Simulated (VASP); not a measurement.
# ZrHg (P4/mmm) in VASP: a series of runs, part 2 of 2

VASP 6.6.1.

**3. Electric field gradients, PBEsol (volume scaled by 1.03, PAW files)**

The input, INCAR:

```
PREC     = Accurate       # precision mode
ENCUT    = 520            # plane-wave cutoff, eV
EDIFF    = 1E-8           # SCF threshold, eV
ISMEAR   = -1             # smearing method
SIGMA    = 0.03           # smearing width, eV
LREAL    = False          # projectors in reciprocal space
LASPH    = True           # aspherical terms in the spheres
NELM     = 100            # most SCF steps
ALGO     = Normal         # electronic algorithm
ISIF     = 2              # what is computed and relaxed
LWAVE    = False          # write WAVECAR
LCHARG   = False          # write CHGCAR
GGA      = PS             # functional
LEFG     = True         
NBANDS   = 19             # bands
```

The input, KPOINTS:

```
regular mesh
0
Gamma
  12 12 9
```

The input, POSCAR:

```
ZrHg
1.0
    3.1791839375      0.0000000000      0.0000000000
    0.0000000000      3.1791839375      0.0000000000
    0.0000000000      0.0000000000      4.3240921303
Zr Hg
1 1
Direct
    0.5000000000      0.5000000000      0.5000000000
    0.0000000000      0.0000000000      0.0000000000
```

Potentials or basis: VASP PAW PBE potentials, release 64 (Zr_sv, Hg).

The run is started by

```console
$ cat potpaw_PBE.64/Zr_sv/POTCAR potpaw_PBE.64/Hg/POTCAR > POTCAR
$ mpirun -np 1 vasp_std > vasp.out
```

OUTCAR:

```text
PREC = Accurate
   ENCUT = 520
   EDIFF = 1E-8
   ISMEAR = -1
   LREAL = False
   LASPH = True
   NELM = 100
   ISIF = 2
   GGA = PS

 ion  position               nearest neighbor table
   1  0.500  0.500  0.500-   2 3.12   2 3.12   2 3.12   2 3.12   2 3.12   2 3.12   2 3.12   2 3.12

   2  0.000  0.000  0.000-   1 3.12   1 3.12   1 3.12   1 3.12   1 3.12   1 3.12   1 3.12   1 3.12

  LATTYP: Found a simple tetragonal cell.
 ALAT       =     3.1791839375
 C/A-ratio  =     1.3601264398

  Lattice vectors:

[... 742 lines left out ...]
  FREE ENERGIE OF THE ION-ELECTRON SYSTEM (eV)
  ---------------------------------------------------
  free  energy   TOTEN  =       -10.2041424945 eV

  energy  without entropy=      -10.1979202520  energy(sigma->0) =      -10.20103137

 Electric field gradients (V/A^2)
---------------------------------------------------------------------
 ion       V_xx      V_yy      V_zz      V_xy      V_xz      V_yz
---------------------------------------------------------------------
   1     -15.476   -15.476    30.953    -0.000     0.000     0.000
   2     117.102   117.102  -234.204     0.000    -0.000    -0.000
---------------------------------------------------------------------

 Electric field gradients after diagonalization (V/A^2)
 (convention: |V_zz| > |V_xx| > |V_yy|)
----------------------------------------------------------------------
 ion       V_xx      V_yy      V_zz     asymmetry (V_yy - V_xx)/ V_zz
----------------------------------------------------------------------
   1     -15.476   -15.476    30.953       0.000
   2     117.102   117.102  -234.204       0.000
----------------------------------------------------------------------

           NMR quadrupolar parameters

 Cq : quadrupolar parameter    Cq=e*Q*V_zz/h
 eta: asymmetry parameters     (V_yy - V_xx)/ V_zz
 Q  : nuclear electric quadrupole moment in mb (millibarn)
----------------------------------------------------------------------
 ion       Cq(MHz)       eta       Q (mb)
----------------------------------------------------------------------
   1       0.075       0.000       1.000
   2      -0.566       0.000       1.000
----------------------------------------------------------------------
```

OSZICAR:

```text
N       E                     dE             d eps       ncg     rms          rms(c)
DAV:   1     0.200668410825E+03    0.20067E+03   -0.13108E+04  5392   0.126E+03
DAV:   2    -0.972022691634E+00   -0.20164E+03   -0.19587E+03  5762   0.354E+02
DAV:   3    -0.106826706635E+02   -0.97106E+01   -0.95952E+01  8814   0.675E+01
DAV:   4    -0.109243426853E+02   -0.24167E+00   -0.24063E+00  6417   0.764E+00
DAV:   5    -0.109283877227E+02   -0.40450E-02   -0.40447E-02  7037   0.847E-01    0.105E+01
DAV:   6    -0.103108693155E+02    0.61752E+00   -0.11599E+00  5963   0.104E+01    0.520E+00
DAV:   7    -0.102097294407E+02    0.10114E+00   -0.28629E-01  6116   0.365E+00    0.171E+00
DAV:   8    -0.102048083279E+02    0.49211E-02   -0.18221E-02  6529   0.880E-01    0.842E-01
DAV:   9    -0.102041524459E+02    0.65588E-03   -0.26902E-03  6373   0.551E-01    0.822E-02
DAV:  10    -0.102041322191E+02    0.20227E-04   -0.21140E-04  6680   0.891E-02    0.368E-02
DAV:  11    -0.102041421922E+02   -0.99730E-05   -0.20215E-05  6849   0.409E-02    0.103E-02
DAV:  12    -0.102041426864E+02   -0.49422E-06   -0.11833E-06  6084   0.109E-02    0.510E-03
DAV:  13    -0.102041424882E+02    0.19823E-06   -0.17073E-07  6922   0.341E-03    0.613E-04
DAV:  14    -0.102041424945E+02   -0.63828E-08   -0.59925E-09  3859   0.616E-04
   1 F= -.10204142E+02 E0= -.10201031E+02  d E =-.622224E-02
```

Wall time 81 s (1 thread of AMD EPYC 7R13 (Zen 3), shared host); peak memory 0.21 GiB.

Results:

* Free energy: -10.2041 eV
* Pressure: -6.3 GPa
* Band gap on the k mesh: none (metal or under the smearing width)

Levels at points of the mesh, in eV from the Fermi level:
| k point | band 8 | band 9 | band 10 | band 11 | band 12 | band 13 | band 14 | band 15 | band 16 | band 17 |
| --- | --- | --- | --- | --- | --- | --- | --- | --- | --- | --- |
| (0.00, 0.00, 0.00) | -6.88 | -6.88 | -6.47 | -0.76 | -0.61 | 1.34 | 3.18 | 3.18 | 4.17 | 7.70 |
| (0.50, 0.00, 0.00) | -6.95 | -6.73 | -3.61 | -3.49 | -1.32 | -0.50 | 1.76 | 3.02 | 5.86 | 6.82 |
| (0.50, 0.50, 0.00) | -7.25 | -5.92 | -2.79 | 0.60 | 0.60 | 1.52 | 1.52 | 1.81 | 4.09 | 5.57 |

Electric field gradients, principal values (V/Å²):
```tsv
atom	Vxx	Vyy	Vzz
1 Zr	-15.476	-15.476	30.953
2 Hg	117.102	117.102	-234.204
```

Caveat: the PAW data sets were made with another functional, which shifts forces and pressure a little.
